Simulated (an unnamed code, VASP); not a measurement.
**Cross-check of Li3As (P6_3/mmc) between VASP and the unnamed code**

Aim: how closely do two programs agree when they are given the same cell, functional and k mesh? The cell is taken from a series of runs on this material, whose earlier steps may have relaxed, scaled, displaced or heated it; both programs get it as it stands.

Main program and level: unnamed code; plane waves, with VASP 6.6.1 beside it; PBE.

## 1. The structure

It takes space group P6_3/mmc (No. 194, hexagonal). Conventional cell: a = 4.341 Å, b = 4.341 Å, c = 7.746 Å, α = 90.00°, β = 90.00°, γ = 120.00°. Li has 3 As at 2.51 Å and 6 Li at 2.81 Å nearest. Nearest to Li lie 7 Li at 2.55 to 2.83 Å and 4 As at 2.60 to 2.81 Å. Nearest to As lie 11 Li at 2.51 to 2.81 Å. Farther neighbours are not listed.

Structure file:

```
Li As
1.0
     4.34147    0.00000    0.00000
    -2.17074    3.75982    0.00000
     0.00000    0.00000    7.74561
Li As
6 2
Cartesian
  0.0000 0.0000 1.9364
  0.0000 0.0000 5.8092
  0.0000 2.5065 4.5328
  2.1707 1.2533 0.6600
  2.1707 1.2533 3.2128
  0.0000 2.5065 7.0856
  0.0000 2.5065 1.9364
  2.1707 1.2533 5.8092
```

## 2. VASP: relaxation of cell and atoms, PBE

The relaxed volume is the usual yardstick between codes: in a stiff, nearly cubic crystal its relative difference is about their pressure difference at one cell divided by the bulk modulus.

Lines of VASP's logs that name or quote its potential files are left out.

INCAR

```
PREC = Accurate ; ENCUT = 600
EDIFF = 1E-6 ; ISMEAR = -1
SIGMA = 0.01 ; LREAL = F
LASPH = T ; NELM = 60
ALGO = Normal ; ISIF = 3
LWAVE = F ; LCHARG = F
GGA = PE ; IBRION = 2
NSW = 80 ; EDIFFG = -0.01
```

POSCAR

```
Li3As
1.0
    4.3414715000      0.0000000000      0.0000000000
   -2.1707357000      3.7598246000      0.0000000000
    0.0000000000      0.0000000000      7.7456090000
Li As
6 2
Direct
    0.0000000000      0.0000000000      0.2500000000
    0.0000000000      0.0000000000      0.7500000000
    0.3333333300      0.6666666700      0.5852150000
    0.6666666700      0.3333333300      0.0852150000
    0.6666666700      0.3333333300      0.4147850000
    0.3333333300      0.6666666700      0.9147850000
    0.3333333300      0.6666666700      0.2500000000
    0.6666666700      0.3333333300      0.7500000000
```

KPOINTS

```
regular mesh
0
Gamma
  7 7 4
```

PAW data sets: Li_sv and As (PBE family, release 64).

Started as:

```sh
mpirun -np 1 vasp_std > vasp.out
```

Numbers of over 12 decimals in the logs are rounded to 6 here.

The program printed:

```text
[banner, memory and clock lines left out]
POSCAR found type information on POSCAR LiAs
 POSCAR found :  2 types and       8 ions
 LDA part: xc-table for (Slater+PW92), standard interpolation
 POSCAR, INCAR and KPOINTS ok, starting setup
 FFT: planning ... GRIDC
 FFT: planning ... GRID_SOFT
 FFT: planning ... GRID
 WAVECAR not read
 entering main loop
N       E                     dE             d eps       ncg     rms          rms(c)
DAV:   1     0.160627772299E+03    0.16063E+03   -0.13748E+04   912   0.164E+03
DAV:   2     0.198271519951E+01   -0.15865E+03   -0.15221E+03  1055   0.368E+02
DAV:   3    -0.236136199155E+02   -0.25596E+02   -0.25302E+02  1540   0.821E+01
DAV:   4    -0.268781160601E+02   -0.32645E+01   -0.32523E+01  1455   0.414E+01
DAV:   5    -0.271779220352E+02   -0.29981E+00   -0.29975E+00  1519   0.864E+00    0.383E+00
DAV:   6    -0.266373499972E+02    0.54057E+00   -0.10342E+00  1100   0.417E+00    0.213E+00
DAV:   7    -0.265522308897E+02    0.85119E-01   -0.54923E-01  1258   0.267E+00    0.774E-01
DAV:   8    -0.265557170916E+02   -0.34862E-02   -0.81664E-02  1151   0.146E+00    0.212E-01
DAV:   9    -0.265559249849E+02   -0.20789E-03   -0.88862E-03  1306   0.416E-01    0.146E-01
DAV:  10    -0.265561514208E+02   -0.22644E-03   -0.11787E-03  1263   0.210E-01    0.178E-02
DAV:  11    -0.265561751058E+02   -0.23685E-04   -0.13716E-04  1362   0.539E-02    0.132E-02
DAV:  12    -0.265561773080E+02   -0.22021E-05   -0.18750E-05  1186   0.205E-02    0.172E-03
DAV:  13    -0.265561777867E+02   -0.47872E-06   -0.22660E-06  1017   0.711E-03
   1 F= -.26556178E+02 E0= -.26556178E+02  d E =-.265562E+02
[...]
2 F= -.26558663E+02 E0= -.26558663E+02  d E =-.248568E-02
[...]
3 F= -.26559464E+02 E0= -.26559464E+02  d E =-.328640E-02
[...]
4 F= -.26559495E+02 E0= -.26559495E+02  d E =-.331744E-02
[...]
5 F= -.26559546E+02 E0= -.26559546E+02  d E =-.510684E-04
       N       E                     dE             d eps       ncg     rms          rms(c)
DAV:   1    -0.265595252557E+02    0.21032E-04   -0.36189E-02   912   0.162E+00    0.293E-02
DAV:   2    -0.265595797984E+02   -0.54543E-04   -0.56893E-04  1057   0.182E-01    0.175E-02
DAV:   3    -0.265595796921E+02    0.10630E-06   -0.37223E-05  1513   0.395E-02    0.386E-03
DAV:   4    -0.265595797180E+02   -0.25952E-07   -0.94233E-07   768   0.748E-03
   6 F= -.26559580E+02 E0= -.26559580E+02  d E =-.844891E-04
[... lines that VASP prints between these steps are left out, but for these:]
 ZBRENT: extrapolating
 reached required accuracy - stopping structural energy minimisation
```

Hardware: 1 MPI rank of an x86-64 processor (model not recorded), shared host.

OUTCAR, selected parts (step 2):

```text
 ion  position               nearest neighbor table
   1  0.000  0.000  0.250-   7 2.51   7 2.51   7 2.51
   2  0.000  0.000  0.750-   8 2.51   8 2.51   8 2.51
   3  0.333  0.667  0.585-   6 2.55   7 2.60
   4  0.667  0.333  0.085-   5 2.55   8 2.60
   5  0.667  0.333  0.415-   4 2.55   8 2.60
   6  0.333  0.667  0.915-   3 2.55   7 2.60
   7  0.333  0.667  0.250-   1 2.51   1 2.51   1 2.51   6 2.60   3 2.60
   8  0.667  0.333  0.750-   2 2.51   2 2.51   2 2.51   5 2.60   4 2.60

----------------------------------------------------------------------------------------

  volume of cell :     126.4329

  direct lattice vectors                    reciprocal lattice vectors
     4.341471500  0.000000000  0.000000000     0.230336650  0.132984924  0.000000000
    -2.170735700  3.759824600  0.000000000     0.000000000  0.265969854  0.000000000
     0.000000000  0.000000000  7.745609000     0.000000000  0.000000000  0.129105407

 Following reciprocal coordinates:
            Coordinates               Weight
  0.000000  0.000000  0.000000      1.000000
  0.142857  0.000000  0.000000      6.000000
  0.285714 -0.000000  0.000000      6.000000
  0.428571 -0.000000  0.000000      6.000000
  0.142857  0.142857  0.000000      6.000000
  0.285714  0.142857  0.000000     12.000000
  0.428571  0.142857  0.000000      6.000000
  0.285714  0.285714  0.000000      6.000000
  0.000000  0.000000  0.250000      2.000000
  0.142857  0.000000  0.250000     12.000000
[...]
k-point    15 :       0.4286    0.1429    0.2500
  band No.  band energies     occupation
      1     -43.5941      2.00000
      2     -43.5903      2.00000
      3     -43.5749      2.00000
      4     -43.5711      2.00000
      5     -43.2824      2.00000
      6     -43.2822      2.00000
      7      -7.2005      2.00000
      8      -7.1447      2.00000
      9      -0.8968      2.00000
     10      -0.5410      2.00000
     11       0.1807      2.00000
     12       0.5701      2.00000
     13       0.8009      2.00000
     14       0.9258      2.00000
     15       3.7634      0.00000
     16       5.0020      0.00000
     17       5.9724      0.00000
     18       6.9259      0.00000
     19       7.0622      0.00000

 k-point    16 :       0.2857    0.2857    0.2500
  band No.  band energies     occupation
      1     -43.5934      2.00000
      2     -43.5907      2.00000
      3     -43.5744      2.00000
      4     -43.5717      2.00000
      5     -43.2824      2.00000
      6     -43.2822      2.00000
      7      -7.1782      2.00000
      8      -7.1339      2.00000
      9      -0.6276      2.00000
     10      -0.5611      2.00000
     11      -0.2135      2.00000
     12       0.4436      2.00000
     13       0.6259      2.00000
     14       0.9846      2.00000
     15       3.5626      0.00000
     16       5.6242      0.00000
     17       6.3773      0.00000
     18       6.6493      0.00000
     19       7.9913      0.00000

 k-point    17 :       0.0000    0.0000    0.5000
  band No.  band energies     occupation
      1     -43.5974      2.00000
      2     -43.5974      2.00000
      3     -43.5689      2.00000
      4     -43.5689      2.00000
      5     -43.2818      2.00000
      6     -43.2818      2.00000
      7      -7.5438      2.00000
      8      -7.5438      2.00000
      9      -0.1400      2.00000
     10      -0.1400      2.00000
     11       1.9769      2.00000
     12       1.9769      2.00000
     13       1.9769      2.00000
     14       1.9769      2.00000
     15       5.3244      0.00000
     16       5.3244      0.00000
     17       5.8990      0.00000
     18       5.8990      0.00000
     19       5.8990      0.00000

------------------------ aborting loop because EDIFF is reached ----------------------------------------

  FORCE on cell =-STRESS in cart. coord.  units (eV):
  Direction    XX          YY          ZZ          XY          YZ          ZX
  --------------------------------------------------------------------------------------
  augment   102.73780   102.73752   102.76006    -0.00024     0.00000     0.00000
  -------------------------------------------------------------------------------------
  Total        0.0139758      0.0139758     -0.0248004      0.0000000      0.0000000      0.0000000
  in kB        0.1744264      0.1744264     -0.3095228      0.0000000      0.0000000      0.0000000
  external PRESSURE =       0.0131100 kB  Pullay stress =       0.0000000 kB

 VOLUME and BASIS-vectors are now :
 -----------------------------------------------------------------------------
  energy-cutoff  :      600.00
  volume of cell :      128.37
      direct lattice vectors                 reciprocal lattice vectors
     4.362250459  0.000000000  0.000000000     0.229239474  0.132351469  0.000000000
    -2.181125179  3.777819706  0.000000000    -0.000000000  0.264702944  0.000000000
    -0.000000000 -0.000000000  7.789770852    -0.000000000 -0.000000000  0.128373481

 POSITION                                       TOTAL-FORCE (eV/Angst)
 -----------------------------------------------------------------------------------
      2.18113      3.77782      1.94744         0.000000      0.000000     -0.000000
     -2.18113      3.77782      5.84233         0.000000      0.000000      0.000000
      0.00000      2.51855      4.55470        -0.000000      0.000000     -0.002768
      2.18113      1.25927      0.65982         0.000000      0.000000     -0.002768
      2.18113      1.25927      3.23507        -0.000000     -0.000000      0.002768
      0.00000      2.51855      7.12995        -0.000000     -0.000000      0.002768
      0.00000      2.51855      1.94744        -0.000000     -0.000000      0.000000
      2.18113      1.25927      5.84233         0.000000      0.000000     -0.000000
 -----------------------------------------------------------------------------------
    total drift:                               -0.000007      0.000004      0.000000

  FREE ENERGIE OF THE ION-ELECTRON SYSTEM (eV)
  ---------------------------------------------------
  free  energy   TOTEN  =       -26.5595797180 eV

  energy  without entropy=      -26.5595797180  energy(sigma->0) =      -26.55957972

 reached required accuracy - stopping structural energy minimisation

[... 7 further parts left out ...]
```

CONTCAR:

```
Li3As
   1.00000000000000
     4.3622504590198901    0.0000000002759749    0.0000000000000000
    -2.1811251790316355    3.7778197061110990    0.0000000000000000
    -0.0000000000000000   -0.0000000000000000    7.7897708520506432
  Li              As
     6     2
Direct
     1.0000000000000000    1.0000000000000000    0.2500000000000000
     0.0000000000000000    1.0000000000000000    0.7500000000000000
     0.3333333300000021    0.6666666699999979    0.5847030925549889
     0.6666666699999979    0.3333333300000021    0.0847030925549888
     0.6666666699999979    0.3333333300000021    0.4152969074450112
     0.3333333300000021    0.6666666699999979    0.9152969074450111
     0.3333333300000021    0.6666666699999979    0.2500000000000000
     0.6666666699999979    0.3333333300000021    0.7500000000000000
```

## 3. The unnamed code: relaxation of cell and atoms, PBE

The unnamed code runs on its default PAW (the set named soft_2) files.

The same cell, functional, mesh and smearing now go to the unnamed code.

input.yaml

```yaml
crystal:
  lattice:
    - [4.3414715, 0.0, 0.0]
    - [-2.1707357, 3.7598246, 0.0]
    - [0.0, 0.0, 7.745609]
  atoms:
    - { symbol: Li, position: [0.0, 0.0, 0.25] }
    - { symbol: Li, position: [0.0, 0.0, 0.75] }
    - { symbol: Li, position: [0.33333333, 0.66666667, 0.585215] }
    - { symbol: Li, position: [0.66666667, 0.33333333, 0.085215] }
    - { symbol: Li, position: [0.66666667, 0.33333333, 0.414785] }
    - { symbol: Li, position: [0.33333333, 0.66666667, 0.914785] }
    - { symbol: As, position: [0.33333333, 0.66666667, 0.25] }
    - { symbol: As, position: [0.66666667, 0.33333333, 0.75] }
basis:
  ecutwfc: 420
  xc_grid: 2
hamiltonian:
  xc: pbe
kpoints:
  mp_grid: { grid: [7, 7, 4] }
scf:
  occupations: { method: fermi_dirac, width: 0.01 }
  max_iter: 150
output:
  forces: true
  stress: true
relax:
  f_tol: 0.01
  max_steps: 60
  cell: {}
checkpoint:
  write: "../pbe.run"
  compress: false
  write_wavefunctions: false
  write_every: 100000
```

Started as:

```sh
dft run input.yaml --threads 1 --pin off --max-ram 2355MiB --backend cpu --events-out ev --progress --plain --runs-dir out
```

The program printed:

```text
Engine: dft, x86_64-unknown-linux-gnu
Pseudopotentials: kind: paw
Pseudopotential: Li, paw, valence charge 3, recommended cutoff 420 eV (normal), Li.paw
Pseudopotential: As, paw, valence charge 15, recommended cutoff 420 eV (normal), As.paw
Functional definition: PBE
  parameter kappa = 0.804
  parameter beta = 0.066725
  exchange = pbe_x(kappa = kappa, mu = beta*pi^2/3)
  correlation = pbe_c(beta = beta)
Crystal: 8 atoms, lattice volume = 126.433 Å³
Basis set: ecut = 420 eV, 2443 PW (Γ), exchange–correlation on 60×60×108 points (8 copies of the dense FFT grid, shifted against one another)
Bands: 32, of which v1, the nominal top of the filled ones, is band 24 counted from 1 (23 counted from 0)
Symmetry: 24 space group operations
Space group: P63/mmc (ITA 194), of the structure as read, at distance tolerance 5.0e-5 Å
k-points: 24 of 196
Non-local potential: Li, projectors of the file, l = 0: 3, l = 1: 2, l = 2: 1
Non-local potential: As, projectors of the file, l = 0: 2, l = 1: 2, l = 2: 3, l = 3: 1
PAW form: soft (Blöchl's): semilocal exchange-correlation on the pseudo side does not see the compensation charge
PAW one-centre angular grid: Li, 110 points (default); XC on 64 Gauss nodes
PAW one-centre angular grid: As, 590 points (default); XC on 64 Gauss nodes
Initial density: superposition of atomic densities (neutral atoms: chi_scale 0, normalization atom), corrected by the library's trained network
Initial wavefunctions: pseudopotential atomic-orbital guess
Functional: x = pbe(κ = 0.804, μ = 0.219515), c = pbe(β = 0.066725)
SCF iter   1: F=—  HF=-10946.169564 eV  |F-HF|=—  |Δ(HF+E_count)|=         —  Δρ=9.80e-4  dr2=1.74e-3  ethr=1.77e-3  ⟨swp⟩=6.5  Hψ=3186  notcnv=0
preconditioner: auto → Resta (q_TF=auto, 2.322 Å⁻¹)  ε∞=3.6  [insulator: Δε(μ)=0.813 eV  Ē_g=8.199 eV  σ=0.010 eV  W_gap=1.00  n_scr=22 (ndim 8)  ℏωp=13.2 eV  f_vac=0.000  D(μ)=0.00/eV (n_scr^D=0)  ε∞_Penn≈3.6]
SCF iter   2: F=—  HF=-10946.168316 eV  |F-HF|=—  |Δ(HF+E_count)|=   1.25e-3  Δρ=7.59e-4  dr2=1.63e-3  ethr=3.63e-6  ⟨swp⟩=2.0  Hψ=1264  notcnv=0  defer=50
SCF iter   3: F=—  HF=-10946.167973 eV  |F-HF|=—  |Δ(HF+E_count)|=   3.44e-4  Δρ=2.54e-4  dr2=1.16e-4  ethr=3.40e-6  ⟨swp⟩=2.0  Hψ=1021  notcnv=0  defer=50
SCF iter   4: F=—  HF=-10946.168008 eV  |F-HF|=—  |Δ(HF+E_count)|=   3.57e-5  Δρ=2.40e-4  dr2=1.14e-4  ethr=2.42e-7  ⟨swp⟩=2.3  Hψ=1162  notcnv=0  defer=50
SCF iter   5: F=—  HF=-10946.167982 eV  |F-HF|=—  |Δ(HF+E_count)|=   2.60e-5  Δρ=1.24e-4  dr2=3.04e-5  ethr=2.37e-7  ⟨swp⟩=1.9  Hψ=776  notcnv=0  defer=50
SCF iter   6: F=—  HF=-10946.167915 eV  |F-HF|=—  |Δ(HF+E_count)|=   6.72e-5  Δρ=4.78e-5  dr2=4.81e-6  ethr=6.33e-8  ⟨swp⟩=2.0  Hψ=882  notcnv=0  defer=50
SCF iter   7: F=—  HF=-10946.167914 eV  |F-HF|=—  |Δ(HF+E_count)|=   1.60e-6  Δρ=1.54e-5  dr2=4.78e-7  ethr=1.00e-8  ⟨swp⟩=2.0  Hψ=894  notcnv=0  defer=50
SCF iter   8: F=-10946.167913 eV  HF=-10946.167913 eV  |F-HF|=3.96e-9  |Δ(HF+E_count)|=   1.71e-7  Δρ=1.77e-6  dr2=5.65e-9  ethr=2.08e-10  ⟨swp⟩=2.2  Hψ=2364  notcnv=0
SCF 1 converged in 8 iterations: F = -10946.167913 eV  dr2 = 5.65e-9
  greatest PAW one-centre occupation: 1.000 electrons in one spin orbital (limit 2), on the Li atom at site 1 (counted from 0), in its partial waves of l = 0
relax step   1: F+E_penalty+E_count = -10946.16791338 eV  Δ(F+E_penalty+E_count) = +0.000e0 eV  max|allowed force component| = 1.833e-2 eV/Å  Δτ_max = 0.0000 Å  P = +0.596 GPa  Ω = 126.433 Å³  (8 SCF iters, dr2 threshold 1.00e-7 eV, accepted)
[...]
relax step   2: F+E_penalty+E_count = -10946.17184944 eV  Δ(F+E_penalty+E_count) = -3.936e-3 eV  max|allowed force component| = 6.877e-3 eV/Å  Δτ_max = 0.0061 Å  P = +0.006 GPa  Ω = 128.550 Å³  energy of the carried Pulay correction = -1.059e-4 eV  (5 SCF iters, dr2 threshold 8.00e-7 eV, accepted)
[...]
relax step   3: F+E_penalty+E_count = -10946.17195758 eV  Δ(F+E_penalty+E_count) = -1.081e-4 eV  max|allowed force component| = 6.877e-3 eV/Å  Δτ_max = 0.0000 Å  P = +0.006 GPa  Ω = 128.550 Å³  stress off target by 4.40e-2 GPa  SCF on the basis re-selected at this cell (its energy is not comparable with the rows above)  (6 SCF iters)
basis re-selected at this cell: Δ(F+E_penalty+E_count) = -1.081e-4 eV, ΔP = +0.001 GPa vs the last step (what re-selecting the basis moved, of the pressure what is left beyond the Pulay correction that the steps carried, after the strain that the cell walked since its last selection, with what the two solves' SCF thresholds leave and, on support functions, any second-order correction that the steps lacked; it is no m [...]
SCF converged after 6 iterations
Free energy (F): -10946.171958 eV
Harris-Foulkes:  -10946.171958 eV  (|F-HF|=3.64e-12)
Internal energy: -10946.171958 eV  (E = F + TS)
E sigma→0 (E₀):  -10946.171958 eV
Fermi energy:    4.743350 eV
--- Per-component energies (eV) ---
  E_band       = -1079.052904
  E_kinetic    = 340.827867
  E_local      = -5022.617253  (includes V_loc(G=0)·N_el)
  E_nonlocal   = -1539.519741
  E_hartree    = 2500.576372
  E_xc         = -224.698776
  E_vxc        = -244.182192  (∫ρ·V_xc dr)
  E_paw        = -3798.084717  (= ΣΔE_a)
  E_vpaw       = 385.285412  (= ΣTr[D̂ρ^β])
  E_aug_tail   = 0.000122  (compensation charges beyond the density's cutoff)
  E_ewald      = -3202.655832
  E_smearing   = -0.000000  (= −TS)
  E_closure    = 0.000000  (closes the sum)
  Σ components = -10946.171958   (vs F -10946.171958, Δ=0.00e0)
--- Forces (eV/Å), atoms counted from 1 ---
  atom   1  Li     0.00000000     0.00000000    -0.00000000
  atom   2  Li     0.00000000    -0.00000000     0.00000000
  atom   3  Li     0.00000000     0.00000000     0.00687731
  atom   4  Li     0.00000000    -0.00000000     0.00687731
  atom   5  Li     0.00000000    -0.00000000    -0.00687731
  atom   6  Li    -0.00000000     0.00000000    -0.00687731
  atom   7  As     0.00000000     0.00000000     0.00000000
  atom   8  As    -0.00000000    -0.00000000    -0.00000000
  max |Σ_I F_I| component: 4.22e-17 eV/Å
--- Stress (GPa, compression-positive) ---
        0.031347       0.000000      -0.000000
       -0.000000       0.031347       0.000000
       -0.000000       0.000000      -0.044047
  P = ⅓ Tr σ = 0.0062 GPa (0.062 kbar)
--- Relaxed structure (2 steps of the walk, 2 accepted, 1 SCFs on fresh bases) ---
  F+E_penalty+E_count = -10946.17195758 eV   max|allowed force component| = 6.877e-3 eV/Å   (the final SCF, on the basis selected at the relaxed cell)
  cell:  # Å, volume = 128.5502 Å³
    - [4.363772, -2.901579661821495e-8, 0.0]
    - [-2.181886, 3.779138, 0.0]
    - [0.0, 0.0, 7.795036]
  atoms:
    - { symbol: Li, position: [0, 0, 0.250000] }
    - { symbol: Li, position: [0, 0, 0.75] }
    - { symbol: Li, position: [0.333333, 0.666667, 0.584422] }
    - { symbol: Li, position: [0.666667, 0.333333, 0.084422] }
    - { symbol: Li, position: [0.666667, 0.333333, 0.415578] }
    - { symbol: Li, position: [0.333333, 0.666667, 0.915578] }
    - { symbol: As, position: [0.333333, 0.666667, 0.250000] }
    - { symbol: As, position: [0.666667, 0.333333, 0.75] }
```

Run time: 7.3 s. Hardware: 1 thread of Intel Xeon 6975P-C (Granite Rapids), shared host; peak memory 0.47 GiB.

## 4. Side by side

Known differences besides the potentials themselves: the data sets hold 48 valence electrons in the unnamed code (on its default PAW (the set named soft_2) files) and 28 in VASP; the cutoff is 420 eV in the unnamed code and 600 eV in VASP; the unnamed code adds a Pulay correction to the stress that steers its cell, VASP none. Total energies have different zeros and are not compared.

Both answers:

| quantity | unnamed code | VASP | difference |
| --- | --- | --- | --- |
| volume (Å³) | 128.55 | 128.37 | +0.14 % |
| edge a after relaxation, in the typed setting (Å) | 4.364 | 4.362 | +0.03 % |
| edge c after relaxation, in the typed setting (Å) | 7.795 | 7.790 | +0.07 % |

## 5. Summary of results

```
difference in volume (relaxation of cell and atoms, PBE) : 0.14 %
```

The difference in volume is 0.14 % (relaxation of cell and atoms, PBE), within the 1.2 % picked in this series as the mark of a large difference, as far as the stopping tolerances let one tell. The data sets hold unlike numbers of valence electrons (48 in the unnamed code and 28 in VASP), so part of the differences may come from the potentials. How closely two codes agree says nothing of how well the functional describes the real material.

[Lines on the potential files, build, host, timing and source positions are cut from VASP's logs without a mark.]

[Logs are printed without paths, hosts, clocks, repeated set-up lines and the standing remarks that a program may print on its own settings, such as how far it seeks lower states.]

[Hosts, paths, dates, database ids (printed as entryN), source tags and the programs' standing remarks are cut or masked in the printed files.]

[VASP runs that did not converge can be left out without a line of their own.]
